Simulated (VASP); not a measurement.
# TiAg (P4/nmm) in VASP: notebook

TiAg is run at these levels: PBEsol+D3(BJ); tasks: single point.

Program: VASP 6.6.1. These are calculated values, not measurements. Logs are shortened: lines on timing, memory, paths and dates and some standing lists are left out, and cuts for length are marked.

## (1) The cell of the first run

It takes space group P4/nmm (No. 129, tetragonal). Conventional cell: a = 2.823 Å, b = 2.823 Å, c = 8.055 Å, α = 90.00°, β = 90.00°, γ = 90.00°. Ti (site symmetry 4mm) has 8 Ti at 2.74 to 2.82 Å and 4 Ag at 2.87 Å within 3.6 Å. Within 3.7 Å of Ag (site symmetry 4mm) lie 8 Ag at 2.82 to 2.86 Å and 4 Ti at 2.87 Å.

## (2) Single point, PBEsol+D3(BJ)

The input, INCAR:

```
PREC     = Accurate       # precision mode
ENCUT    = 520            # plane-wave cutoff, eV
EDIFF    = 1E-7           # SCF threshold, eV
ISMEAR   = -1             # smearing method
SIGMA    = 0.1            # smearing width, eV
LREAL    = False          # projectors in reciprocal space
LASPH    = True           # aspherical terms in the spheres
NELM     = 60             # most SCF steps
ALGO     = Normal         # electronic algorithm
ISIF     = 2              # what is computed and relaxed
LWAVE    = False          # write WAVECAR
LCHARG   = False          # write CHGCAR
GGA      = PS             # functional
IVDW     = 12             # dispersion correction
NBANDS   = 31             # bands
```

The input, KPOINTS:

```
regular mesh
0
Gamma
  9 9 3
```

The input, POSCAR:

```
TiAg
1.0
    2.8226455228      0.0000000000      0.0000000000
    0.0000000000      2.8226455228      0.0000000000
    0.0000000000      0.0000000000      8.0551028685
Ti Ag
2 2
Direct
    0.0000000000      0.5000000000      0.8831638307
    0.5000000000      0.0000000000      0.1168361693
    0.0000000000      0.5000000000      0.3729355901
    0.5000000000      0.0000000000      0.6270644099
```

Potentials or basis: VASP PAW PBE potentials, release 64 (Ti_sv, Ag).

Started as:

```sh
$ cat potpaw_PBE.64/Ti_sv/POTCAR potpaw_PBE.64/Ag/POTCAR > POTCAR
$ mpirun -np 1 vasp_std > vasp.out
```

OUTCAR:

```text
PREC = Accurate
   ENCUT = 520
   EDIFF = 1E-7
   ISMEAR = -1
   LREAL = False
   LASPH = True
   NELM = 60
   ISIF = 2
   GGA = PS
   IVDW = 12
 IVDW          = 12

 ion  position               nearest neighbor table
   1  0.000  0.500  0.883-   2 2.74   2 2.74   2 2.74   2 2.74   4 2.87   4 2.87   4 2.87   4 2.87

   2  0.500  0.000  0.117-   1 2.74   1 2.74   1 2.74   1 2.74   3 2.87   3 2.87   3 2.87   3 2.87

   3  0.000  0.500  0.373-   4 2.86   4 2.86   4 2.86   4 2.86   2 2.87   2 2.87   2 2.87   2 2.87

   4  0.500  0.000  0.627-   3 2.86   3 2.86   3 2.86   3 2.86   1 2.87   1 2.87   1 2.87   1 2.87

  LATTYP: Found a simple tetragonal cell.
 ALAT       =     2.8226455228
 C/A-ratio  =     2.8537422795

  Lattice vectors:

 A1 = (   2.8226455228,   0.0000000000,   0.0000000000)
 A2 = (   0.0000000000,   2.8226455228,   0.0000000000)
 A3 = (   0.0000000000,   0.0000000000,   8.0551028685)

Analysis of symmetry for initial positions (statically):
=====================================================================
 Subroutine PRICEL returns:
 Original cell was already a primitive cell.

 Routine SETGRP: Setting up the symmetry group for a
 simple tetragonal supercell.

 Subroutine GETGRP returns: Found 16 space group operations
 (whereof  8 operations were pure point group operations)
 out of a pool of 16 trial point group operations.

The static configuration has the point symmetry D_2d.
 The point group associated with its full space group is D_4h.

Analysis of symmetry for dynamics (positions and initial velocities):
=====================================================================
 Subroutine PRICEL returns:
 Original cell was already a primitive cell.

 Routine SETGRP: Setting up the symmetry group for a
 simple tetragonal supercell.

 Subroutine GETGRP returns: Found 16 space group operations
 (whereof  8 operations were pure point group operations)
 out of a pool of 16 trial point group operations.

The dynamic configuration has the point symmetry D_2d.
 The point group associated with its full space group is D_4h.

 Subroutine INISYM returns: Found 16 space group operations
 (whereof  8 operations are pure point group operations),
 and found     1 'primitive' translations

----------------------------------------------------------------------------------------

                                     Primitive cell

  volume of cell :      64.1776

  direct lattice vectors                    reciprocal lattice vectors
     2.822645523  0.000000000  0.000000000     0.354277571  0.000000000  0.000000000
     0.000000000  2.822645523  0.000000000     0.000000000  0.354277571  0.000000000
     0.000000000  0.000000000  8.055102869     0.000000000  0.000000000  0.124144907

  length of vectors
     2.822645523  2.822645523  8.055102869     0.354277571  0.354277571  0.124144907

  position of ions in fractional coordinates (direct lattice)
     0.000000000  0.500000000  0.883163831
     0.500000000  0.000000000  0.116836169
     0.000000000  0.500000000  0.372935590
     0.500000000  0.000000000  0.627064410

  ion indices of the primitive-cell ions
   primitive index   ion index
                 1           1
                 2           2
                 3           3
                 4           4

----------------------------------------------------------------------------------------

 KPOINTS: regular mesh

Automatic generation of k-mesh.
 Grid dimensions read from file:
 generate k-points for:    9    9    3

 Generating k-lattice:

  Cartesian coordinates                     Fractional coordinates (reciprocal lattice)
     0.039364175  0.000000000  0.000000000     0.111111111  0.000000000  0.000000000
     0.000000000  0.039364175  0.000000000     0.000000000  0.111111111  0.000000000
     0.000000000  0.000000000  0.041381636     0.000000000  0.000000000  0.333333333

  Length of vectors
     0.039364175  0.039364175  0.041381636

  Shift w.r.t. Gamma in fractional coordinates (k-lattice)
     0.000000000  0.000000000  0.000000000

 Subroutine IBZKPT returns following result:
 ===========================================

 Found     30 irreducible k-points:

 Following reciprocal coordinates:
            Coordinates               Weight
  0.000000  0.000000  0.000000      1.000000
  0.111111  0.000000  0.000000      4.000000
  0.222222  0.000000  0.000000      4.000000
  0.333333  0.000000  0.000000      4.000000
  0.444444  0.000000  0.000000      4.000000
  0.111111  0.111111  0.000000      4.000000
[... 16 lines left out ...]
  0.333333  0.111111  0.333333     16.000000
  0.444444  0.111111  0.333333     16.000000
 [... further k-points ...]
   k-points           NKPTS =     30   k-points in BZ     NKDIM =     30   number of bands    NBANDS=     31
   number of dos      NEDOS =    301   number of ions     NIONS =      4
   total plane-waves  NPLWV =  34560
   dimension x,y,z NGX =    24 NGY =   24 NGZ =   60
   dimension x,y,z NGXF=    48 NGYF=   48 NGZF=  120
   ions per type =               2   2
   NGX,Y,Z   is equivalent  to a cutoff of  14.14, 14.14, 12.38 a.u.
   NGXF,Y,Z  is equivalent  to a cutoff of  28.27, 28.27, 24.77 a.u.
 SYSTEM =  unknown system
   PREC   = accura    normal or accurate (medium, high low for compatibility)
   ISTART =      0    job   : 0-new  1-cont  2-samecut
   ICHARG =      2    charge: 1-file 2-atom 10-const
   ISPIN  =      1    spin polarized calculation?
   LNONCOLLINEAR =      F non collinear calculations
   LSORBIT =      F    spin-orbit coupling
   LASPH  =      T    aspherical Exc in radial PAW
   ENCUT  =  520.0 eV  38.22 Ry    6.18 a.u.   5.25  5.25 14.98*2*pi/ulx,y,z
   NELM   =     60;   NELMIN=  2; NELMDL= -5     # of ELM steps
   EDIFF  = 0.1E-06   stopping-criterion for ELM
   LREAL  =      F    real-space projection
   EDIFFG = 0.1E-05   stopping-criterion for IOM
   NSW    =      0    number of steps for IOM
   IBRION =     -1    ionic relax: 0-MD 1-quasi-New 2-CG
   NFREE  =      0    steps in history (QN), initial steepest desc. (CG)
   ISIF   =      2    stress and relaxation
   ISYM   =      2    0-nonsym 1-usesym 2-fastsym
   POTIM  = 0.5000    time-step for ionic-motion
   TEBEG  =    0.0;   TEEND  =   0.0 temperature during run
   PSTRESS=    0.0 pullay stress
   NELECT =      46.0000    total number of electrons
   NUPDOWN=      -1.0000    fix difference up-down
   EMIN   =  10.00;   EMAX   =-10.00  energy-range for DOS
   EFERMI =   0.00;   METHOD = LEGACY
   ISMEAR =    -1;   SIGMA  =   0.10  broadening in eV -4-tet -1-fermi 0-gaus
   EFERMI_NEDOS =   21; number of points for ismear=-14 and -15
   IALGO  =     38    algorithm
   IMIX   =      4    mixing-type and parameters
     AMIX     =   0.40;   BMIX     =  1.00
     AMIX_MAG =   1.60;   BMIX_MAG =  1.00
  volume/ion in A,a.u.               =      16.04       108.27
  Fermi-wavevector in a.u.,A,eV,Ry     =   1.465096  2.768631 29.205005  2.146507
  Thomas-Fermi vector in A             =   2.580994
   LORBIT       =      0    0 simple, 1 ext, 2 COOP (PROOUT), +10 PAW based schemes
   GGA     = PS    functional components
   LHFCALC =     F    Hartree Fock is set to
   AEXX    =    0.0000 exact exchange contribution
   IVDW    =    12    specifies the selected vdW correction
   LEPSILON=     F    determine dielectric tensor
   LRPA    =     F    only Hartree local field effects (RPA)
 non-spin polarized calculation
  energy-cutoff  :      520.00
  volume of cell :       64.18
 maximum number of plane-waves:      1746
 NGX is ok and might be reduce to    24
   NGX = 11   NGY = 11   NGZ = 29

 number of electron      46.0000000 magnetization

 Free energy of the ion-electron system (eV)
  ---------------------------------------------------
  ext. energy  EPLUGINS =         0.00000000
  ---------------------------------------------------
  free energy    TOTEN  =       -23.62749626 eV

  energy without entropy =      -23.55877065  energy(sigma->0) =      -23.59313346

 E-fermi :   9.2346     XC(G=0): -12.4013

 val. band max:        9.2133915214   @ k =   0.4444   0.0000   0.0000
 cond. band min:       9.2440423139   @ k =   0.3333   0.3333   0.0000
 fundamental gap:      0.0306507925
 Fermi energy:         9.2346076243

 k-point     1 :       0.0000    0.0000    0.0000
  band No.  band energies     occupation
      1     -47.3226      2.00000
      2     -47.1646      2.00000
      3     -23.8423      2.00000
      4     -23.4568      2.00000
      5     -23.4568      2.00000
      6     -23.3622      2.00000
[... 23 lines left out ...]
     30      12.4325      0.00000
     31      12.4325      0.00000

 k-point     2 :       0.1111    0.0000    0.0000
  band No.  band energies     occupation
      1     -47.3111      2.00000
      2     -47.1623      2.00000
      3     -23.8336      2.00000
      4     -23.5451      2.00000
      5     -23.4455      2.00000
      6     -23.3323      2.00000
[... 23 lines left out ...]
     30      12.5718      0.00000
     31      12.5867      0.00000

 k-point     3 :       0.2222    0.0000    0.0000
  band No.  band energies     occupation
      1     -47.2800      2.00000
      2     -47.1584      2.00000
      3     -23.8263      2.00000
      4     -23.7060      2.00000
      5     -23.4146      2.00000
      6     -23.4094      2.00000
[... 23 lines left out ...]
     30      12.2802      0.00000
     31      12.6709      0.00000

 k-point     4 :       0.3333    0.0000    0.0000
  band No.  band energies     occupation
      1     -47.2390      2.00000
      2     -47.1593      2.00000
      3     -23.8713      2.00000
      4     -23.8615      2.00000
      5     -23.4705      2.00000
      6     -23.3721      2.00000
[... 635 lines left out ...]
     30      12.3934      0.00000
     31      12.6757      0.00000

 k-point    23 :       0.3333    0.1111    0.3333
  band No.  band energies     occupation
      1     -47.2299      2.00000
      2     -47.1549      2.00000
      3     -23.8592      2.00000
      4     -23.8460      2.00000
      5     -23.4748      2.00000
      6     -23.4544      2.00000
[... 23 lines left out ...]
     30      12.5308      0.00000
     31      13.1164      0.00000

 k-point    24 :       0.4444    0.1111    0.3333
  band No.  band energies     occupation
      1     -47.1924      2.00000
      2     -47.1663      2.00000
      3     -23.9362      2.00000
      4     -23.9307      2.00000
      5     -23.4516      2.00000
      6     -23.4258      2.00000
[... 23 lines left out ...]
     30      12.7168      0.00000
     31      13.1400      0.00000

 [... further k-points ...]

------------------------ aborting loop because EDIFF is reached ----------------------------------------

 Edisp (eV)   -2.45457

 E8    (eV) :    -1.6748

  FORCE on cell =-STRESS in cart. coord.  units (eV):
  Direction    XX          YY          ZZ          XY          YZ          ZX
  --------------------------------------------------------------------------------------
  -------------------------------------------------------------------------------------
  Total      -0.78514    -0.78514    -0.74351     0.00000     0.00000     0.00000
  in kB     -19.60086   -19.60086   -18.56141     0.00000     0.00000     0.00000
  external pressure =      -19.25 kB  Pullay stress =        0.00 kB

 VOLUME and BASIS-vectors are now :
 -----------------------------------------------------------------------------
  energy-cutoff  :      520.00
  volume of cell :       64.18
      direct lattice vectors                 reciprocal lattice vectors
     2.822645523  0.000000000  0.000000000     0.354277571  0.000000000  0.000000000
     0.000000000  2.822645523  0.000000000     0.000000000  0.354277571  0.000000000
     0.000000000  0.000000000  8.055102869     0.000000000  0.000000000  0.124144907

 POSITION                                       TOTAL-FORCE (eV/Angst)
 -----------------------------------------------------------------------------------
      0.00000      1.41132      7.11398        -0.000000      0.000000      0.017429
      1.41132      0.00000      0.94113         0.000000     -0.000000     -0.017429
      0.00000      1.41132      3.00403         0.000000     -0.000000      0.011047
      1.41132      0.00000      5.05107        -0.000000     -0.000000     -0.011047
 -----------------------------------------------------------------------------------
    total drift:                                0.000000      0.000000     -0.000000

  FREE ENERGIE OF THE ION-ELECTRON SYSTEM (eV)
  ---------------------------------------------------
  free  energy   TOTEN  =       -26.0820662632 eV

  energy  without entropy=      -26.0133406479  energy(sigma->0) =      -26.04770346
```

Wall time 59 s (1 thread of Intel Xeon Platinum 8375C at 2.90GHz (Ice Lake), shared host); peak memory 0.21 GiB.

What came out:

```yaml
Free_energy: -26.0821 eV
Pressure: -1.9 GPa
Largest_force: 0.017 eV/Å
Band_gap_on_the_k_mesh: zero (band 23 reaches 10.70 eV, above the bottom of band 24 at 9.20 eV)
Dispersion_energy_per_atom: -0.614 eV
```

Forces in eV/Å, atoms in the order of the input:
```
Ti   0.000  0.000  0.017
Ti   0.000  0.000 -0.017
Ag   0.000  0.000  0.011
Ag   0.000  0.000 -0.011
```

Stress tensor (GPa, compression positive):
```
-1.96  0.00  0.00
 0.00 -1.96  0.00
 0.00  0.00 -1.86
```

Caveat: three body term missing; the PAW data sets were made with another functional, which shifts forces and pressure a little; pairwise dispersion overbinds metals, which lowers pressure and volume.

## (3) Single point, PBEsol+D3(BJ)

This run uses another cell than the first one, of 17.14 Å³/atom, 1.069 times its volume.

The input, INCAR:

```
SYSTEM = TiAg
PREC     = Accurate       ! precision mode
ENCUT    = 520            ! plane-wave cutoff, eV
EDIFF    = 1E-6           ! SCF threshold, eV
ISMEAR   = -1             ! smearing method
SIGMA    = 0.1            ! smearing width, eV
LREAL    = .False.        ! projectors in reciprocal space
LASPH    = .True.         ! aspherical terms in the spheres
NELM     = 60             ! most SCF steps
ALGO     = Normal         ! electronic algorithm
ISIF     = 2              ! what is computed and relaxed
LWAVE    = .False.        ! write WAVECAR
LCHARG   = .False.        ! write CHGCAR
GGA      = PS             ! functional
IVDW     = 12             ! dispersion correction
NBANDS   = 31             ! bands
```

The input, KPOINTS:

```
regular mesh
0
Gamma
  9 9 3
  0 0 0
```

The input, POSCAR:

```
TiAg
1.0
    2.9038121900      0.0000000000      0.0000000000
    0.0000000000      2.9038121900      0.0000000000
    0.0000000000      0.0000000000      8.1327029300
Ti Ag
2 2
Direct
    0.0000000000      0.5000000000      0.8834880000
    0.5000000000      0.0000000000      0.1165120000
    0.0000000000      0.5000000000      0.3732514000
    0.5000000000      0.0000000000      0.6267486000
```

Potentials or basis: VASP PAW PBE potentials, release 64 (Ti_sv, Ag).

Started as:

```sh
$ cat potpaw_PBE.64/Ti_sv/POTCAR potpaw_PBE.64/Ag/POTCAR > POTCAR
$ mpirun -np 1 vasp_std > vasp.out
```

Run time: 72 s. Hardware: 1 thread of Intel Xeon Platinum 8375C at 2.90GHz (Ice Lake), shared host; peak memory 0.22 GiB.

It converged, with:

- Free energy: -25.9217 eV
- Pressure: -9.2 GPa
- Largest force: 0.074 eV/Å
- Band gap on the k mesh: zero (band 23 reaches 9.71 eV, above the bottom of band 24 at 8.36 eV)
- Dispersion energy per atom: -0.574 eV

Forces in eV/Å, atoms in the order of the input:
```
Ti   0.000  0.000  0.074
Ti   0.000  0.000 -0.074
Ag   0.000  0.000 -0.032
Ag   0.000  0.000  0.032
```

Stress tensor (GPa, compression positive):
```
-9.59  0.00  0.00
 0.00 -9.59  0.00
 0.00  0.00 -8.55
```

Levels at points of the mesh, in eV from the Fermi level:
```
           k point  band 20  band 21  band 22  band 23  band 24  band 25  band 26  band 27
(0.00, 0.00, 0.00)    -3.57    -3.55    -1.47    -1.02     0.19     1.20     1.20     1.58
```

Caveat: three body term missing; the PAW data sets were made with another functional, which shifts forces and pressure a little; pairwise dispersion overbinds metals, which lowers pressure and volume.
